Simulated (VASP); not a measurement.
# LiMg (P-6m2) in VASP: notebook

LiMg is run at these levels: r2SCAN; tasks: single point.

Everything below comes from runs of VASP 6.6.1. Logs are shortened: lines on timing, memory, paths and dates and some standing lists are left out, and cuts for length are marked.

## 1. The cell of the first run

It takes space group P-6m2 (No. 187, hexagonal). Conventional cell: a = 3.184 Å, b = 3.184 Å, c = 5.148 Å, α = 90.00°, β = 90.00°, γ = 120.00°. Within 4.2 Å of Li (site symmetry -6m2) lie 6 Mg at 3.16 Å and 6 Li at 3.18 Å. Mg (site symmetry -6m2) has 6 Li at 3.16 Å and 6 Mg at 3.18 Å within 4.2 Å.

## 2. Single point, r2SCAN

Input file POSCAR:

```
LiMg
1.0
    3.1843468009      0.0000000000      0.0000000000
   -1.5921734004      2.7577252571      0.0000000000
    0.0000000000      0.0000000000      5.1480904994
Li Mg
1 1
Direct
    0.0000000000      0.0000000000      0.0000000000
    0.6666666667      0.3333333333      0.5000000000
```

Input file INCAR.step1:

```
ALGO     = Normal         # electronic algorithm
EDIFF    = 1E-4           # SCF threshold, eV
ENCUT    = 520            # plane-wave cutoff, eV
GGA      = PE             # functional
ISMEAR   = -1             # smearing method
LASPH    = True           # aspherical terms in the spheres
LCHARG   = False          # write CHGCAR
LREAL    = False          # projectors in reciprocal space
LWAVE    = True           # write WAVECAR
NBANDS   = 10             # bands
NELM     = 60             # most SCF steps
PREC     = Accurate       # precision mode
SIGMA    = 0.05           # smearing width, eV
```

Input file INCAR.step2:

```
ALGO     = Normal         # electronic algorithm
EDIFF    = 1E-6           # SCF threshold, eV
ENCUT    = 520            # plane-wave cutoff, eV
ISIF     = 2              # what is computed and relaxed
ISMEAR   = -1             # smearing method
ISTART   = 1            
LASPH    = True           # aspherical terms in the spheres
LCHARG   = False          # write CHGCAR
LMIXTAU  = True         
LREAL    = False          # projectors in reciprocal space
LWAVE    = False          # write WAVECAR
METAGGA  = R2SCAN         # meta-GGA
NBANDS   = 10             # bands
NELM     = 60             # most SCF steps
PREC     = Accurate       # precision mode
SIGMA    = 0.05           # smearing width, eV
```

Input file KPOINTS:

```
k-points
0
Gamma
  11 11 6
```

Potentials or basis: VASP PAW PBE potentials, release 64 (Li_sv, Mg).

Command:

```
$ cat potpaw_PBE.64/Li_sv/POTCAR potpaw_PBE.64/Mg/POTCAR > POTCAR
$ cp INCAR.step1 INCAR
$ mpirun -np 1 vasp_std > vasp.out
$ cp INCAR.step2 INCAR
$ mpirun -np 1 vasp_std > vasp.out
```

OUTCAR:

```text
EDIFF = 1E-6
   ENCUT = 520
   ISIF = 2
   ISMEAR = -1
   ISTART = 1
   LASPH = True
   LREAL = False
   METAGGA = R2SCAN
   NELM = 60
   PREC = Accurate

 ion  position               nearest neighbor table
   1  0.000  0.000  0.000-
   2  0.667  0.333  0.500-

  LATTYP: Found a hexagonal cell.
 ALAT       =     3.1843468009
 C/A-ratio  =     1.6166865047

  Lattice vectors:

 A1 = (   3.1843468009,   0.0000000000,   0.0000000000)
 A2 = (  -1.5921734004,   2.7577252571,   0.0000000000)
 A3 = (   0.0000000000,   0.0000000000,   5.1480904994)

Analysis of symmetry for initial positions (statically):
=====================================================================
 Subroutine PRICEL returns:
 Original cell was already a primitive cell.

 Routine SETGRP: Setting up the symmetry group for a
 hexagonal supercell.

 Subroutine GETGRP returns: Found 12 space group operations
 (whereof 12 operations were pure point group operations)
 out of a pool of 24 trial point group operations.

The static configuration has the point symmetry D_3h.

Analysis of symmetry for dynamics (positions and initial velocities):
=====================================================================
 Subroutine PRICEL returns:
 Original cell was already a primitive cell.

 Routine SETGRP: Setting up the symmetry group for a
 hexagonal supercell.

 Subroutine GETGRP returns: Found 12 space group operations
 (whereof 12 operations were pure point group operations)
 out of a pool of 24 trial point group operations.

The dynamic configuration has the point symmetry D_3h.

 Subroutine INISYM returns: Found 12 space group operations
 (whereof 12 operations are pure point group operations),
 and found     1 'primitive' translations

----------------------------------------------------------------------------------------

                                     Primitive cell

  volume of cell :      45.2082

  direct lattice vectors                    reciprocal lattice vectors
     3.184346801  0.000000000  0.000000000     0.314036147  0.181308852  0.000000000
    -1.592173400  2.757725257  0.000000000     0.000000000  0.362617704  0.000000000
     0.000000000  0.000000000  5.148090499     0.000000000  0.000000000  0.194246779

  length of vectors
     3.184346801  3.184346830  5.148090499     0.362617707  0.362617704  0.194246779

  position of ions in fractional coordinates (direct lattice)
     0.000000000  0.000000000  0.000000000
     0.666666667  0.333333333  0.500000000

  ion indices of the primitive-cell ions
   primitive index   ion index
                 1           1
                 2           2

----------------------------------------------------------------------------------------

 KPOINTS: k-points

Automatic generation of k-mesh.
 Grid dimensions read from file:
 generate k-points for:   11   11    6

 Generating k-lattice:

  Cartesian coordinates                     Fractional coordinates (reciprocal lattice)
     0.028548741  0.016482623  0.000000000     0.090909091  0.000000000  0.000000000
     0.000000000  0.032965246  0.000000000     0.000000000  0.090909091  0.000000000
     0.000000000  0.000000000  0.032374463     0.000000000  0.000000000  0.166666667

  Length of vectors
     0.032965246  0.032965246  0.032374463

  Shift w.r.t. Gamma in fractional coordinates (k-lattice)
     0.000000000  0.000000000  0.000000000

 Subroutine IBZKPT returns following result:
 ===========================================

 Found     64 irreducible k-points:

 Following reciprocal coordinates:
            Coordinates               Weight
  0.000000  0.000000  0.000000      1.000000
  0.090909  0.000000  0.000000      6.000000
  0.181818  0.000000  0.000000      6.000000
  0.272727  0.000000  0.000000      6.000000
  0.363636  0.000000  0.000000      6.000000
  0.454545 -0.000000  0.000000      6.000000
[... 16 lines left out ...]
  0.090909  0.090909  0.166667     12.000000
  0.181818  0.090909  0.166667     24.000000
 [... further k-points ...]
   k-points           NKPTS =     64   k-points in BZ     NKDIM =     64   number of bands    NBANDS=     10
   number of dos      NEDOS =    301   number of ions     NIONS =      2
   total plane-waves  NPLWV =  23040
   dimension x,y,z NGX =    24 NGY =   24 NGZ =   40
   dimension x,y,z NGXF=    48 NGYF=   48 NGZF=   80
   ions per type =               1   1
   NGX,Y,Z   is equivalent  to a cutoff of  12.53, 12.53, 12.92 a.u.
   NGXF,Y,Z  is equivalent  to a cutoff of  25.06, 25.06, 25.83 a.u.
 SYSTEM =  unknown system
   PREC   = accura    normal or accurate (medium, high low for compatibility)
   ISTART =      1    job   : 0-new  1-cont  2-samecut
   ICHARG =      0    charge: 1-file 2-atom 10-const
   ISPIN  =      1    spin polarized calculation?
   LNONCOLLINEAR =      F non collinear calculations
   LSORBIT =      F    spin-orbit coupling
   LASPH  =      T    aspherical Exc in radial PAW
   ENCUT  =  520.0 eV  38.22 Ry    6.18 a.u.   5.92  5.92  9.57*2*pi/ulx,y,z
   NELM   =     60;   NELMIN=  2; NELMDL=  0     # of ELM steps
   EDIFF  = 0.1E-05   stopping-criterion for ELM
   LREAL  =      F    real-space projection
   EDIFFG = 0.1E-04   stopping-criterion for IOM
   NSW    =      0    number of steps for IOM
   IBRION =     -1    ionic relax: 0-MD 1-quasi-New 2-CG
   NFREE  =      0    steps in history (QN), initial steepest desc. (CG)
   ISIF   =      2    stress and relaxation
   ISYM   =      2    0-nonsym 1-usesym 2-fastsym
   POTIM  = 0.5000    time-step for ionic-motion
   TEBEG  =    0.0;   TEEND  =   0.0 temperature during run
   PSTRESS=    0.0 pullay stress
   NELECT =       5.0000    total number of electrons
   NUPDOWN=      -1.0000    fix difference up-down
   EMIN   =  10.00;   EMAX   =-10.00  energy-range for DOS
   EFERMI =   0.00;   METHOD = LEGACY
   ISMEAR =    -1;   SIGMA  =   0.05  broadening in eV -4-tet -1-fermi 0-gaus
   EFERMI_NEDOS =   21; number of points for ismear=-14 and -15
   IALGO  =     38    algorithm
   IMIX   =      4    mixing-type and parameters
     AMIX     =   0.40;   BMIX     =  1.00
     AMIX_MAG =   1.60;   BMIX_MAG =  1.00
  volume/ion in A,a.u.               =      22.60       152.54
  Fermi-wavevector in a.u.,A,eV,Ry     =   0.785825  1.484993  8.401875  0.617520
  Thomas-Fermi vector in A             =   1.890239
   LORBIT       =      0    0 simple, 1 ext, 2 COOP (PROOUT), +10 PAW based schemes
   METAGGA = R2SCAN    functional components
   LHFCALC =     F    Hartree Fock is set to
   AEXX    =    0.0000 exact exchange contribution
   IVDW    =     0    specifies the selected vdW correction
   LEPSILON=     F    determine dielectric tensor
   LRPA    =     F    only Hartree local field effects (RPA)
 non-spin polarized calculation
  energy-cutoff  :      520.00
  volume of cell :       45.21
 maximum number of plane-waves:      1234
 NGX is ok and might be reduce to    24
   NGX = 11   NGY = 11   NGZ = 19

 number of electron       5.0000008 magnetization

 Free energy of the ion-electron system (eV)
  ---------------------------------------------------
  ext. energy  EPLUGINS =         0.00000000
  ---------------------------------------------------
  free energy    TOTEN  =        -6.57181160 eV

  energy without entropy =       -6.56389582  energy(sigma->0) =       -6.56785371

 E-fermi :   1.4910     XC(G=0):  -8.1835

 val. band max:        1.4890968736   @ k =   0.4545  -0.0000   0.3333
 cond. band min:       1.5587777285   @ k =   0.3636   0.0909   0.3333
 fundamental gap:      0.0696808550
 Fermi energy:         1.4910133733

 k-point     1 :       0.0000    0.0000    0.0000
  band No.  band energies     occupation
      1     -46.7057      2.00000
      2      -4.4522      2.00000
      3       0.5811      2.00000
      4       2.6886      0.00000
      5      13.5330      0.00000
      6      13.5335      0.00000
      7      15.0765      0.00000
      8      15.0766      0.00000
      9      16.0673      0.00000
     10      17.1365      0.00000

 k-point     2 :       0.0909    0.0000    0.0000
  band No.  band energies     occupation
      1     -46.7050      2.00000
      2      -4.2865      2.00000
      3       0.7482      2.00000
      4       2.7976      0.00000
      5      11.6051      0.00000
      6      12.6050      0.00000
      7      14.2942      0.00000
      8      16.1317      0.00000
      9      16.3096      0.00000
     10      16.6883      0.00000

 k-point     3 :       0.1818    0.0000    0.0000
  band No.  band energies     occupation
      1     -46.7033      2.00000
      2      -3.7916      2.00000
      3       1.2491      1.98427
      4       3.1056      0.00000
      5       8.8752      0.00000
      6      11.4425      0.00000
      7      12.9801      0.00000
      8      14.0755      0.00000
      9      14.8640      0.00000
     10      16.2406      0.00000

 k-point     4 :       0.2727    0.0000    0.0000
  band No.  band energies     occupation
      1     -46.7011      2.00000
      2      -2.9734      2.00000
      3       2.0828      0.00001
      4       3.4803      0.00000
      5       6.4819      0.00000
      6      10.5307      0.00000
      7      11.3202      0.00000
      8      11.3299      0.00000
      9      13.7094      0.00000
     10      15.5405      0.00000

 k-point     5 :       0.3636    0.0000    0.0000
  band No.  band energies     occupation
      1     -46.6990      2.00000
      2      -1.8440      2.00000
      3       3.0004      0.00000
      4       3.2441      0.00000
      5       5.4232      0.00000
      6       8.8438      0.00000
      7       9.6587      0.00000
      8       9.9142      0.00000
      9      12.9760      0.00000
     10      15.0105      0.00000

 k-point     6 :       0.4545   -0.0000    0.0000
  band No.  band energies     occupation
      1     -46.6978      2.00000
      2      -0.4413      2.00000
      3       1.3373      1.91171
      4       4.6889      0.00000
      5       5.9092      0.00000
      6       6.7357      0.00000
      7       8.3520      0.00000
      8       9.6042      0.00000
      9      12.6174      0.00000
     10      14.7375      0.00000
[... 183 lines left out ...]
 k-point    21 :       0.3636    0.0000    0.1667
  band No.  band energies     occupation
      1     -46.6991      2.00000
      2      -1.7262      2.00000
      3       2.0216      0.00005
      4       3.7690      0.00000
      5       6.0939      0.00000
      6       8.0089      0.00000
      7      10.0669      0.00000
      8      10.8312      0.00000
      9      13.0089      0.00000
     10      13.7070      0.00000

 k-point    22 :       0.4545   -0.0000    0.1667
  band No.  band energies     occupation
      1     -46.6978      2.00000
      2      -0.3171      2.00000
      3       1.3911      1.76137
      4       3.8396      0.00000
      5       5.3982      0.00000
      6       7.7600      0.00000
      7       9.2855      0.00000
      8       9.7570      0.00000
      9      12.5919      0.00000
     10      13.4047      0.00000

 k-point    23 :       0.0909    0.0909    0.1667
  band No.  band energies     occupation
      1     -46.7038      2.00000
      2      -3.8500      2.00000
      3       0.2325      2.00000
      4       4.1857      0.00000
      5      10.1166      0.00000
      6      10.8174      0.00000
      7      13.9238      0.00000
      8      14.1648      0.00000
      9      14.6705      0.00000
     10      15.7126      0.00000

 k-point    24 :       0.1818    0.0909    0.1667
  band No.  band energies     occupation
      1     -46.7019      2.00000
      2      -3.1892      2.00000
      3       0.8352      2.00000
      4       4.6003      0.00000
      5       7.7396      0.00000
      6       9.4582      0.00000
      7      11.6430      0.00000
      8      13.0598      0.00000
      9      14.4669      0.00000
     10      14.8406      0.00000

 [... further k-points ...]
[... 5 lines left out ...]
  --------------------------------------------------------------------------------------
  -------------------------------------------------------------------------------------
  Total       -0.5357810     -0.5357810     -0.3784002     -0.0000000     -0.0000000      0.0000000
  in kB      -18.9880491    -18.9880495    -13.4104838     -0.0000000     -0.0000000      0.0000000
  external PRESSURE =     -17.1288608 kB  Pullay stress =       0.0000000 kB

 VOLUME and BASIS-vectors are now :
 -----------------------------------------------------------------------------
  energy-cutoff  :      520.00
  volume of cell :       45.21
      direct lattice vectors                 reciprocal lattice vectors
     3.184346801  0.000000000  0.000000000     0.314036147  0.181308852  0.000000000
    -1.592173400  2.757725257  0.000000000     0.000000000  0.362617704  0.000000000
     0.000000000  0.000000000  5.148090499     0.000000000  0.000000000  0.194246779

 POSITION                                       TOTAL-FORCE (eV/Angst)
 -----------------------------------------------------------------------------------
      0.00000      0.00000      0.00000         0.000000     -0.000000      0.000000
      1.59217      0.91924      2.57405        -0.000000      0.000000      0.000000
 -----------------------------------------------------------------------------------
    total drift:                                0.000002     -0.000001      0.000000

  FREE ENERGIE OF THE ION-ELECTRON SYSTEM (eV)
  ---------------------------------------------------
  free  energy   TOTEN  =        -6.5718116049 eV

  energy  without entropy=       -6.5638958205  energy(sigma->0) =       -6.56785371
```

Run time: 48 s. Hardware: 1 thread of Intel Xeon 6975P-C (Granite Rapids), shared host; peak memory 0.18 GiB.

What came out:

| Quantity | Value |
| --- | --- |
| Free energy | -6.5718 eV |
| Band gap on the k mesh | zero (an odd number of electrons rules out a gap without spin polarisation) |

Caveat: the cutoff is under 1.25 times the usual one of these potentials, so pressure, stress and relaxed cells hold a basis-set (Pulay) error; the PAW data sets were made with another functional, which shifts forces and pressure a little.

## 3. Single point, r2SCAN

This run uses another cell than the first one, of 23.13 Å³/atom.

Input file POSCAR:

```
LiMg
1.0
    3.2088427389      0.0000000000      0.0000000000
   -1.6044213694      2.7789393620      0.0000000000
    0.0000000000      0.0000000000      5.1876927518
Li Mg
1 1
Direct
    0.0000000000      0.0000000000      0.0000000000
    0.6666666667      0.3333333333      0.5000000000
```

Input file INCAR.step1:

```
SYSTEM = LiMg
ALGO = Normal
EDIFF = 1E-4
ENCUT = 520
GGA = PE
ISMEAR = -1
LASPH = .True.
LCHARG = .False.
LREAL = .False.
LWAVE = .True.
NBANDS = 10
NELM = 80
PREC = Accurate
SIGMA = 0.05
```

Input file INCAR.step2:

```
SYSTEM = LiMg
ALGO = Normal
EDIFF = 1E-7
ENCUT = 520
ISIF = 2
ISMEAR = -1
ISTART = 1
LASPH = .True.
LCHARG = .False.
LMIXTAU = .True.
LREAL = .False.
LWAVE = .False.
METAGGA = R2SCAN
NBANDS = 10
NELM = 80
PREC = Accurate
SIGMA = 0.05
```

Input file KPOINTS:

```
k-points
0
Gamma
  11 11 6
  0 0 0
```

Potentials or basis: VASP PAW PBE potentials, release 64 (Li_sv, Mg).

Command:

```
$ cat potpaw_PBE.64/Li_sv/POTCAR potpaw_PBE.64/Mg/POTCAR > POTCAR
$ cp INCAR.step1 INCAR
$ mpirun -np 1 vasp_std > vasp.out
$ cp INCAR.step2 INCAR
$ mpirun -np 1 vasp_std > vasp.out
```

Run time: 60 s. Hardware: 1 thread of Intel Xeon 6975P-C (Granite Rapids), shared host; peak memory 0.18 GiB.

The run converged. Its results:

| Item | Value |
| --- | --- |
| Free energy | -6.5597 eV |
| Band gap on the k mesh | zero (an odd number of electrons rules out a gap without spin polarisation) |

Levels at points of the mesh, in eV from the Fermi level:
```
           k point  band 1  band 2  band 3  band 4  band 5  band 6
(0.00, 0.00, 0.00)  -48.24   -5.88   -0.89    1.16   11.88   11.88
(0.00, 0.00, 0.50)  -48.24   -5.35   -3.14    6.13    7.62   13.11
```

Caveat: the cutoff is under 1.25 times the usual one of these potentials, so pressure, stress and relaxed cells hold a basis-set (Pulay) error; the PAW data sets were made with another functional, which shifts forces and pressure a little.
